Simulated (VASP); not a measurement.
The system is MoRu.

```
Ru Mo
1.0
     2.77741    0.00000    0.00000
    -1.38871    2.40531    0.00000
     0.00000    0.00000    4.46371
Ru Mo
1 1
Cartesian
  0.0000 1.6035 2.2319
  1.3887 0.8018 0.0000
```

The cell comes from a database or a generator and needn't be the stable form of this composition.

```yaml
Program: VASP 6.6.1
Task: relaxation of cell and atoms
Functional: PBEsol
Potentials_or_basis: VASP PAW PBE potentials, release 64 (Ru_pv, Mo_sv)
Cutoff: 600 eV
k_mesh: 10 × 10 × 6
Occupations: fermi-dirac, width 0.05 eV
Spin: no spin polarisation
```

At the start: pressure -11.2 GPa; volume 14.91 Å³/atom.

Task: How do energy, volume and symmetry change on relaxing?

Result: Over 9 steps the energy falls by 21.4 meV/atom and the volume is 14.32 Å³/atom (-4.0 %); space group P-6m2 (No. 187, to 0.05 Å).

Step by step:
| step | energy change (eV) | largest force (eV/Å) | pressure (GPa) | volume (Å³) |
| --- | --- | --- | --- | --- |
| 1 | 0.0000 | 0.0000 | -11.17 | 29.82 |
| 2 | 0.3429 | 0.0000 | 44.21 | 25.55 |
| 3 | -0.0427 | 0.0000 | -0.56 | 28.69 |
| 4 | -0.0428 | 0.0000 | -0.06 | 28.65 |
| 5 | -0.0428 | 0.0000 | 0.19 | 28.62 |
| 6 | -0.0428 | 0.0000 | -0.39 | 28.68 |
| 7 | -0.0428 | 0.0000 | -0.11 | 28.65 |
| 8 | -0.0428 | 0.0000 | 0.08 | 28.63 |
| 9 | -0.0428 | 0.0000 | 0.03 | 28.64 |

Final structure:
```yaml
crystal:
  lattice:
    - [2.74314, 0.00000, 0.00000]
    - [-1.37157, 2.37563, 0.00000]
    - [0.00000, 0.00000, 4.39513]
  atoms:
    - { symbol: Ru, position: [0.33333, 0.66667, 0.50000] }
    - { symbol: Mo, position: [0.66667, 0.33333, 0.00000] }
```

Caveat: the PAW data sets were made with another functional, which shifts forces and pressure a little.

The PBEsol cell relaxation behind this (2 atoms in its input) took 96 s of wall time on one MPI rank of Intel Xeon Platinum 8559C (Emerald Rapids). Launch command: `mpirun -np 1 vasp_std > vasp.out`. The host was shared with other jobs.
